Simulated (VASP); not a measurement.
# Settings for NaH: energy along a vibration (SMASS = -2)

NaH, Pm-3m (no. 221), atoms displaced along the mode, 2 atoms in the cell. PBEsol, energy along a line of displacements; PAW potentials Na, H (PBE set). VASP 6.6.1.

Wanted: harmonic frequency within 1 %.

Space group without the displacement: Pm-3m (no. 221); Mode: optical mode at Gamma along [111].

POSCAR of the starting run:
```
NaH
1.0
    2.9551240000      0.0000000000      0.0000000000
    0.0000000000      2.9551240000      0.0000000000
    0.0000000000      0.0000000000      2.9551240000
Na H
1 1
Direct
   -0.0006565130     -0.0006565130     -0.0006565130
    0.5149732953      0.5149732953      0.5149732953

    0.0004850193   0.0004850193   0.0004850193
   -0.0110619861  -0.0110619861  -0.0110619861
```

The series start from k mesh: 5 × 5 × 5; Cutoff (eV): 330; Step along the mode (Å): 0.02; Electronic threshold (eV): 1e-7. Each series keeps the choices made before it, and each single choice may use up half of a tolerance.

## k mesh

| k mesh | Harmonic frequency (THz) | Time (s) |
|---|---|---|
| 3 × 3 × 3 | 11.51 | 6.0 |
| 4 × 4 × 4 | 10.15 | 7.7 |
| 5 × 5 × 5 | 10.59 | 10 |
| 7 × 7 × 7 | 10.51 | 19 |
| 8 × 8 × 8 (reference) | 10.49 | 26 |

## Cutoff (eV)

| Cutoff (eV) | Harmonic frequency (THz) | Time (s) |
|---|---|---|
| 180 | 10.46 | 8.2 |
| 220 | 10.84 | 8.7 |
| 250 | 10.49 | 9.8 |
| 290 | 10.33 | 9.5 |
| 330 | 10.51 | 19 |
| 380 (reference) | 10.41 | 22 |

## Step along the mode (Å)

| Step along the mode (Å) | Harmonic frequency (THz) | Time (s) |
|---|---|---|
| 0.08 | 10.37 | 24 |
| 0.04 | 10.4 | 24 |
| 0.02 | 10.41 | 22 |
| 0.01 (reference) | 10.4 | 18 |

## Electronic threshold (eV)

| Electronic threshold (eV) | Harmonic frequency (THz) | Time (s) |
|---|---|---|
| 0.001 | 10.37 | 14 |
| 0.0001 | 10.37 | 15 |
| 1e-5 | 10.37 | 16 |
| 1e-6 | 10.37 | 19 |
| 1e-7 | 10.37 | 24 |
| 1e-8 (reference) | 10.37 | 26 |

## Question

The rows run from the loosest to the tightest. For each series: choose the loosest value from which every tighter one stays within half of the tolerance.

## Answer

- k mesh: 7 × 7 × 7
- Cutoff (eV): 380, the tightest run, since the next looser one already misses (convergence isn't shown beyond it)
- Step along the mode (Å): 0.08
- Electronic threshold (eV): 0.001

## All choices together

| Input | Harmonic frequency (THz) | Time (s) |
|---|---|---|
| defaults on a coarse mesh (naive) | 10.54 | 1.8 |
| chosen settings | 10.37 | 14 |
| reference settings throughout | 10.39 | 28 |

The chosen settings stay within the tolerance of the reference run, but the reference itself isn't shown to be converged in: Cutoff (eV).

## The input

INCAR:
```
SYSTEM = NaH
GGA = PS ; PREC = Accurate
ENCUT = 380 ; EDIFF = 0.001
ALGO = Normal ; LREAL = .FALSE.
LASPH = .TRUE. ; ISMEAR = 0
SIGMA = 0.03 ; ISYM = 0
LWAVE = .FALSE. ; LCHARG = .FALSE.
IBRION = 0 ; SMASS = -2
POTIM = 1 ; NSW = 9
NELMIN = 4 ; IWAVPR = 11
KPAR = 2
```

KPOINTS:
```
Automatic mesh
0
Gamma
  7 7 7
  0 0 0
```

POSCAR:
```
NaH
1.0
    2.9551240000      0.0000000000      0.0000000000
    0.0000000000      2.9551240000      0.0000000000
    0.0000000000      0.0000000000      2.9551240000
Na H
1 1
Direct
   -0.0026260519     -0.0026260519     -0.0026260519
    0.5598931812      0.5598931812      0.5598931812

    0.0019400772   0.0019400772   0.0019400772
   -0.0442479443  -0.0442479443  -0.0442479443
```

Commands:
```
cat potpaw_PBE.64/Na/POTCAR potpaw_PBE.64/H/POTCAR > POTCAR
mpirun -np 2 vasp_std > vasp.out
```

The chosen input took VASP 6.6.1 14 s on 2 cores (Intel Xeon Platinum 8259CL @ 2.50GHz (Skylake/Cascade Lake)), a shared host.

## An input that fails: POTIM multiplies the typed steps tenfold

It runs to its end, but against the starting run it is off by 3300 % in the harmonic frequency.

Changed tags against the starting input:
```
- POTIM = 1
+ POTIM = 10
```
